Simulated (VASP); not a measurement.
# EuCd2P2: how numerical settings change the zone-centre modes, part 3 of 3

Aim: test the modes of EuCd2P2 against the numerical settings. The starting structure is a computed structure from the Materials Project.

VASP 6.6.1.

Results so far: reference Eg (2) 269.2 cm⁻¹; a 5×5×3 mesh Eg (2) 268.4 cm⁻¹.

### 4. Modes with a cutoff of 340 eV

Level of this step: LDA, spin-polarised from a ferromagnetic start; plane waves and PAW (Eu, Cd, P) (VASP).

Against step 2 the input has ENCUT = 340.

Contents of INCAR:

```
SYSTEM = EuCd2P2
PREC = Accurate
ENCUT = 340
EDIFF = 1E-08
NELM = 150
ISMEAR = 1
SIGMA = 0.15
LREAL = .FALSE.
ALGO = Normal
GGA = CA
NBANDS = 39
ISPIN = 2
MAGMOM = 7 0 0 0 0
LASPH = .TRUE.
LMAXMIX = 6
AMIX = 0.2
BMIX = 1E-04
AMIX_MAG = 0.8
BMIX_MAG = 1E-04
LORBIT = 11
LWAVE = .FALSE.
LCHARG = .FALSE.
KPAR = 8
IBRION = 6
NFREE = 2
POTIM = 0.015
NSW = 1
ISIF = 2
```

Contents of POSCAR:

```
EuCd2P2
1.0
    4.2389611760      0.0000000000      0.0000000000
   -2.1194805880      3.6710480640      0.0000000000
    0.0000000000      0.0000000000      6.8248969853
Eu Cd P
1 2 2
Direct
    0.0000000000      0.0000000000      0.0000000000
    0.3333333333      0.6666666667      0.6399956837
    0.6666666667      0.3333333333      0.3600043163
    0.3333333333      0.6666666667      0.2385928330
    0.6666666667      0.3333333333      0.7614071670
```

Contents of KPOINTS:

```
Automatic mesh
0
Gamma
9 9 6
0 0 0
```

The projector-augmented-wave data sets are Eu, Cd and P (PBE family, release 64).

Started as:

```
$ mpirun -np 8 vasp_std
```

The program printed:

```text
[... set-up lines as in an earlier step ...]
 entering main loop
       N       E                     dE             d eps       ncg     rms          rms(c)
DAV:   1     0.283139555741E+03    0.28314E+03   -0.17452E+04 13746   0.242E+03
DAV:   2     0.786145989367E+01   -0.27528E+03   -0.24719E+03 12110   0.373E+02
DAV:   3    -0.255687843491E+02   -0.33430E+02   -0.32567E+02 11241   0.999E+01
DAV:   4    -0.297359276663E+02   -0.41671E+01   -0.41464E+01 18128   0.267E+01
[...]
DAV:  20    -0.298226313162E+02    0.26027E-07   -0.19304E-07 14230   0.365E-03    0.372E-03
DAV:  21    -0.298226312998E+02    0.16469E-07   -0.10767E-07 12318   0.254E-03    0.268E-03
DAV:  22    -0.298226312964E+02    0.33397E-08   -0.11609E-08  8621   0.889E-04
   1 F= -.29822631E+02 E0= -.29833507E+02  d E =0.326260E-01  mag=     7.0006
[... from here on, the cycles between the ionic steps are left out ...]
   2 F= -.29822170E+02 E0= -.29833049E+02  d E =0.326350E-01  mag=     7.0006
   3 F= -.29822170E+02 E0= -.29833049E+02  d E =0.326356E-01  mag=     7.0006
   4 F= -.29821992E+02 E0= -.29832864E+02  d E =0.326155E-01  mag=     7.0006
   5 F= -.29821992E+02 E0= -.29832864E+02  d E =0.326162E-01  mag=     7.0006
   6 F= -.29822032E+02 E0= -.29832908E+02  d E =0.326271E-01  mag=     7.0006
   7 F= -.29822032E+02 E0= -.29832907E+02  d E =0.326263E-01  mag=     7.0006
   8 F= -.29822133E+02 E0= -.29832970E+02  d E =0.325128E-01  mag=     7.0006
   9 F= -.29822143E+02 E0= -.29833053E+02  d E =0.327300E-01  mag=     7.0006
  10 F= -.29821884E+02 E0= -.29832760E+02  d E =0.326287E-01  mag=     7.0006
  11 F= -.29821884E+02 E0= -.29832760E+02  d E =0.326272E-01  mag=     7.0006
  12 F= -.29822103E+02 E0= -.29833192E+02  d E =0.332666E-01  mag=     7.0005
  13 F= -.29821997E+02 E0= -.29832635E+02  d E =0.319151E-01  mag=     7.0006
 Finite differences progress:
  Degree of freedom:   6/  6
  Displacement:        2/  2
  Total:              12/ 12
```

Elapsed: 8 min, on 8 MPI ranks of Intel Xeon 6975P-C (Granite Rapids), shared host; peak memory 11 GiB.

OUTCAR, selected parts (step 4):

```text
  Total       -0.0742983     -0.0742983     -0.1185404      0.0000000      0.0000000      0.0000000
  in kB       -1.1208403     -1.1208403     -1.7882630      0.0000000      0.0000000      0.0000000
  external PRESSURE =      -1.3433145 kB  Pullay stress =       0.0000000 kB

 POSITION                                       TOTAL-FORCE (eV/Angst)
 -----------------------------------------------------------------------------------
      0.00000      0.00000      0.00000         0.000000      0.000000     -0.014703
     -0.00000      2.44737      4.36790         0.000000      0.000000     -0.022053
      2.11948      1.22368      2.45699         0.000000      0.000000     -0.007555
     -0.00000      2.44737      1.61337        -0.000000      0.000000      0.080709
      2.11948      1.22368      5.19653         0.000000     -0.000000     -0.036398
 -----------------------------------------------------------------------------------
    total drift:                                0.000000     -0.000000      0.000085

  FREE ENERGIE OF THE ION-ELECTRON SYSTEM (eV)
  ---------------------------------------------------
  free  energy   TOTEN  =       -29.8219966435 eV

  energy  without entropy=      -29.8539117372  energy(sigma->0) =      -29.83263501

 magnetization (x)
# of ion       s       p       d       f       tot
--------------------------------------------------
    1       -0.007  -0.079   0.086   6.593   6.593
    2        0.004   0.003   0.003   0.000   0.010
    3        0.004   0.003   0.003   0.000   0.010
    4       -0.003  -0.015   0.000   0.000  -0.018
    5       -0.003  -0.015   0.000   0.000  -0.018
--------------------------------------------------
tot         -0.004  -0.103   0.092   6.593   6.578

[... 1 part as in an earlier step ...]

[... 2 further parts left out ...]
[key lines of the parts left out:]
E-fermi :   4.6977
```

With a cutoff of 340 eV the modes are at the top Eg (2) 269.1, A1g (2) 254.9 cm⁻¹, at the bottom Eu (1) 95.7, Eg (1) 78.2 cm⁻¹, with 4 more of the listed ones between; the largest shift is -0.7 cm⁻¹, in Eg (1), from the reference.

### 5. Modes with a 12×12×8 mesh

Against step 2 the input has a 12×12×8 mesh.

Changes to INCAR since step 4:

```diff
@@ -2,3 +2,3 @@
 PREC = Accurate
-ENCUT = 340
+ENCUT = 450
 EDIFF = 1E-08
```

POSCAR is that of step 4.

Contents of KPOINTS:

```
Automatic mesh
0
Gamma
12 12 8
0 0 0
```

Started as:

```
$ mpirun -np 8 vasp_std
```

The program printed:

```text
[... set-up lines as in an earlier step ...]
 entering main loop
       N       E                     dE             d eps       ncg     rms          rms(c)
DAV:   1     0.324124265258E+03    0.32412E+03   -0.20112E+04 30535   0.428E+03
DAV:   2     0.924171676337E+01   -0.31488E+03   -0.28498E+03 31215   0.537E+02
DAV:   3    -0.265300430839E+02   -0.35772E+02   -0.35053E+02 29497   0.120E+02
DAV:   4    -0.298450655076E+02   -0.33150E+01   -0.32959E+01 40017   0.253E+01
[...]
DAV:  19    -0.298320029580E+02    0.11094E-06   -0.98082E-07 27349   0.554E-03    0.103E-02
DAV:  20    -0.298320029657E+02   -0.77016E-08   -0.12188E-07 34625   0.304E-03    0.302E-03
DAV:  21    -0.298320029602E+02    0.54788E-08   -0.15568E-08 18807   0.956E-04
   1 F= -.29832003E+02 E0= -.29843257E+02  d E =0.337608E-01  mag=     7.0007
[... from here on, the cycles between the ionic steps are left out ...]
   2 F= -.29831535E+02 E0= -.29842790E+02  d E =0.337654E-01  mag=     7.0007
   3 F= -.29831535E+02 E0= -.29842790E+02  d E =0.337656E-01  mag=     7.0007
   4 F= -.29831357E+02 E0= -.29842606E+02  d E =0.337464E-01  mag=     7.0007
   5 F= -.29831357E+02 E0= -.29842606E+02  d E =0.337468E-01  mag=     7.0007
   6 F= -.29831399E+02 E0= -.29842652E+02  d E =0.337599E-01  mag=     7.0007
   7 F= -.29831399E+02 E0= -.29842652E+02  d E =0.337588E-01  mag=     7.0007
   8 F= -.29831538E+02 E0= -.29842758E+02  d E =0.336600E-01  mag=     7.0007
   9 F= -.29831485E+02 E0= -.29842768E+02  d E =0.338506E-01  mag=     7.0007
  10 F= -.29831253E+02 E0= -.29842506E+02  d E =0.337598E-01  mag=     7.0007
  11 F= -.29831253E+02 E0= -.29842506E+02  d E =0.337601E-01  mag=     7.0007
  12 F= -.29831397E+02 E0= -.29842827E+02  d E =0.342897E-01  mag=     7.0006
  13 F= -.29831444E+02 E0= -.29842502E+02  d E =0.331719E-01  mag=     7.0007
 Finite differences progress:
  Degree of freedom:   6/  6
  Displacement:        2/  2
  Total:              12/ 12
```

Wall time 30 min (8 MPI ranks); peak memory 34 GiB.

Parts of OUTCAR (step 5):

```text
  Total       -0.0470069     -0.0470069     -0.0814761     -0.0000000      0.0000000      0.0000000
  in kB       -0.7091315     -0.7091315     -1.2291227     -0.0000000      0.0000000      0.0000000
  external PRESSURE =      -0.8824619 kB  Pullay stress =       0.0000000 kB

 POSITION                                       TOTAL-FORCE (eV/Angst)
 -----------------------------------------------------------------------------------
      0.00000      0.00000      0.00000         0.000000     -0.000000     -0.015185
     -0.00000      2.44737      4.36790        -0.000000     -0.000000     -0.020180
      2.11948      1.22368      2.45699         0.000000      0.000000     -0.009387
     -0.00000      2.44737      1.61337        -0.000000      0.000000      0.075757
      2.11948      1.22368      5.19653         0.000000     -0.000000     -0.031005
 -----------------------------------------------------------------------------------
    total drift:                                0.000000      0.000000      0.000005

  FREE ENERGIE OF THE ION-ELECTRON SYSTEM (eV)
  ---------------------------------------------------
  free  energy   TOTEN  =       -29.8314444816 eV

  energy  without entropy=      -29.8646164100  energy(sigma->0) =      -29.84250179

 magnetization (x)
# of ion       s       p       d       f       tot
--------------------------------------------------
    1       -0.007  -0.084   0.087   6.585   6.582
    2        0.004   0.003   0.003   0.000   0.010
    3        0.004   0.003   0.003   0.000   0.010
    4       -0.003  -0.015   0.000   0.000  -0.018
    5       -0.003  -0.015   0.000   0.000  -0.018
--------------------------------------------------
tot         -0.004  -0.108   0.093   6.585   6.566

[... 1 part as in an earlier step ...]

[... 2 further parts left out ...]
[key lines of the parts left out:]
E-fermi :   4.6987
```

With a 12×12×8 mesh the modes are at the top Eg (2) 269.4, A1g (2) 254.7 cm⁻¹, at the bottom Eu (1) 96.3, Eg (1) 78.9 cm⁻¹, with 4 more of the listed ones between; the largest shift is +0.8 cm⁻¹, in A2u (2), from the reference.

### 6. Modes with a smearing width of 0.06 eV

Against step 2 the input has SIGMA = 0.06.

Changes to INCAR since step 5:

```diff
@@ -6,3 +6,3 @@
 ISMEAR = 1
-SIGMA = 0.15
+SIGMA = 0.06
 LREAL = .FALSE.
```

POSCAR is that of step 5.

Contents of KPOINTS:

```
Automatic mesh
0
Gamma
9 9 6
0 0 0
```

Started as:

```
$ mpirun -np 8 vasp_std
```

The program printed:

```text
[... set-up lines as in an earlier step ...]
 entering main loop
       N       E                     dE             d eps       ncg     rms          rms(c)
DAV:   1     0.325713444914E+03    0.32571E+03   -0.20177E+04 14466   0.430E+03
DAV:   2     0.968566235429E+01   -0.31603E+03   -0.28600E+03 14791   0.538E+02
DAV:   3    -0.265514115489E+02   -0.36237E+02   -0.35527E+02 14031   0.120E+02
DAV:   4    -0.298519076961E+02   -0.33005E+01   -0.32825E+01 18916   0.253E+01
[...]
DAV:  19    -0.298342508680E+02    0.61915E-07   -0.19517E-07 14853   0.390E-03    0.490E-03
DAV:  20    -0.298342508524E+02    0.15612E-07   -0.65203E-08 13974   0.359E-03    0.176E-03
DAV:  21    -0.298342508521E+02    0.24193E-09   -0.28342E-08 11585   0.124E-03
   1 F= -.29834251E+02 E0= -.29834173E+02  d E =-.234022E-03  mag=     7.0008
[... from here on, the cycles between the ionic steps are left out ...]
   2 F= -.29833788E+02 E0= -.29833711E+02  d E =-.230886E-03  mag=     7.0008
   3 F= -.29833788E+02 E0= -.29833711E+02  d E =-.230913E-03  mag=     7.0008
   4 F= -.29833605E+02 E0= -.29833528E+02  d E =-.231821E-03  mag=     7.0008
   5 F= -.29833605E+02 E0= -.29833528E+02  d E =-.231817E-03  mag=     7.0008
   6 F= -.29833650E+02 E0= -.29833572E+02  d E =-.231664E-03  mag=     7.0008
   7 F= -.29833650E+02 E0= -.29833572E+02  d E =-.231587E-03  mag=     7.0008
   8 F= -.29833742E+02 E0= -.29833662E+02  d E =-.242294E-03  mag=     7.0008
   9 F= -.29833773E+02 E0= -.29833699E+02  d E =-.223522E-03  mag=     7.0008
  10 F= -.29833507E+02 E0= -.29833430E+02  d E =-.230693E-03  mag=     7.0008
  11 F= -.29833507E+02 E0= -.29833430E+02  d E =-.230770E-03  mag=     7.0008
  12 F= -.29834017E+02 E0= -.29833927E+02  d E =-.269712E-03  mag=     7.0007
  13 F= -.29833333E+02 E0= -.29833272E+02  d E =-.184453E-03  mag=     7.0008
 Finite differences progress:
  Degree of freedom:   6/  6
  Displacement:        2/  2
  Total:              12/ 12
```

It took 14 min on 8 MPI ranks; peak memory 16 GiB.

OUTCAR, selected parts (step 6):

```text
  Total        0.0306901      0.0306901     -0.0404370     -0.0000000      0.0000000      0.0000000
  in kB        0.4629815      0.4629815     -0.6100195     -0.0000000      0.0000000      0.0000000
  external PRESSURE =       0.1053145 kB  Pullay stress =       0.0000000 kB

 POSITION                                       TOTAL-FORCE (eV/Angst)
 -----------------------------------------------------------------------------------
      0.00000      0.00000      0.00000        -0.000000      0.000000     -0.014695
     -0.00000      2.44737      4.36790        -0.000000      0.000000     -0.023168
      2.11948      1.22368      2.45699        -0.000000      0.000000     -0.006558
     -0.00000      2.44737      1.61337         0.000000      0.000000      0.099247
      2.11948      1.22368      5.19653        -0.000000     -0.000000     -0.054825
 -----------------------------------------------------------------------------------
    total drift:                                0.000000      0.000000      0.000013

  FREE ENERGIE OF THE ION-ELECTRON SYSTEM (eV)
  ---------------------------------------------------
  free  energy   TOTEN  =       -29.8333329969 eV

  energy  without entropy=      -29.8331485441  energy(sigma->0) =      -29.83327151

 magnetization (x)
# of ion       s       p       d       f       tot
--------------------------------------------------
    1       -0.007  -0.083   0.088   6.576   6.573
    2        0.005   0.003   0.003   0.000   0.011
    3        0.005   0.003   0.003   0.000   0.011
    4       -0.002  -0.013   0.000   0.000  -0.015
    5       -0.002  -0.013   0.000   0.000  -0.015
--------------------------------------------------
tot         -0.002  -0.102   0.095   6.576   6.566

[... 2 parts as in an earlier step ...]

[... 1 further part left out ...]
[key lines of the parts left out:]
E-fermi :   4.7449
```

With a smearing width of 0.06 eV the modes are at the top Eg (2) 268.2, A1g (2) 253.1 cm⁻¹, at the bottom Eu (1) 96.1, Eg (1) 78.9 cm⁻¹, with 4 more of the listed ones between; the largest shift is -1.4 cm⁻¹, in A1g (2), from the reference.

### 7. The runs compared

| run | Eg (2) | A1g (2) | Eu (2) | A2u (2) | A2u (1) | A1g (1) | Eu (1) | Eg (1) | core minutes |
| --- | --- | --- | --- | --- | --- | --- | --- | --- | --- |
| reference | 269.2 | 254.5 | 248.9 | 175.3 | 123.2 | 106.6 | 96.1 | 78.9 | 105.0 |
| a 5×5×3 mesh | 268.4 | 252.8 | 247.0 | 169.3 | 122.3 | 105.9 | 93.9 | 77.9 | 24.0 |
| a cutoff of 340 eV | 269.1 | 254.9 | 248.7 | 175.4 | 123.0 | 106.8 | 95.7 | 78.2 | 63.6 |
| a 12×12×8 mesh | 269.4 | 254.7 | 249.1 | 176.1 | 123.3 | 106.7 | 96.3 | 78.9 | 236.0 |
| a smearing width of 0.06 eV | 268.2 | 253.1 | 248.1 | 175.7 | 123.6 | 106.5 | 96.1 | 78.9 | 108.0 |

Modes are in cm⁻¹, degenerate ones as one, matched between runs by symmetry and order. A number in brackets counts the listed modes of one symmetry from the lowest. The symmetry labels come from an automatic analysis and can be wrong where levels nearly coincide. Core minutes are wall time times ranks of the run shown, on a shared host.

### 8. Summary of results

| Property | Result |
| --- | --- |
| Eg (2), reference | 269.2 cm⁻¹ |
| Eg (1), reference | 78.9 cm⁻¹ |
| Eg (2), a 5×5×3 mesh | 268.4 cm⁻¹ |
| Eg (1), a 5×5×3 mesh | 77.9 cm⁻¹ |
| Eg (2), a cutoff of 340 eV | 269.1 cm⁻¹ |
| Eg (1), a cutoff of 340 eV | 78.2 cm⁻¹ |
| Eg (2), a 12×12×8 mesh | 269.4 cm⁻¹ |
| Eg (1), a 12×12×8 mesh | 78.9 cm⁻¹ |
| Eg (2), a smearing width of 0.06 eV | 268.2 cm⁻¹ |
| Eg (1), a smearing width of 0.06 eV | 78.9 cm⁻¹ |

In words: The largest change comes with a 5×5×3 mesh: -6.0 cm⁻¹ in A2u (2). On finer settings the modes change by up to +0.8 cm⁻¹ in A2u (2) with a 12×12×8 mesh. These runs have no gap; if the crystal is a semiconductor, they miss the splitting of its polar modes and hang more on mesh and smearing. Other changes move the modes by more: -6.0 cm⁻¹ in A2u (2) with a 5×5×3 mesh and -1.4 cm⁻¹ in A1g (2) with a smearing width of 0.06 eV. Further runs on this material are not shown.

[Lines on the potential files, build, host, timing and source positions are cut from VASP's logs without a mark.]

[Logs are printed without paths, hosts, clocks, repeated set-up lines and the standing remarks that a program may print on its own settings, such as how far it seeks lower states.]

[Hosts, paths, dates, database ids (printed as entryN), source tags and the programs' standing remarks are cut or masked in the printed files.]
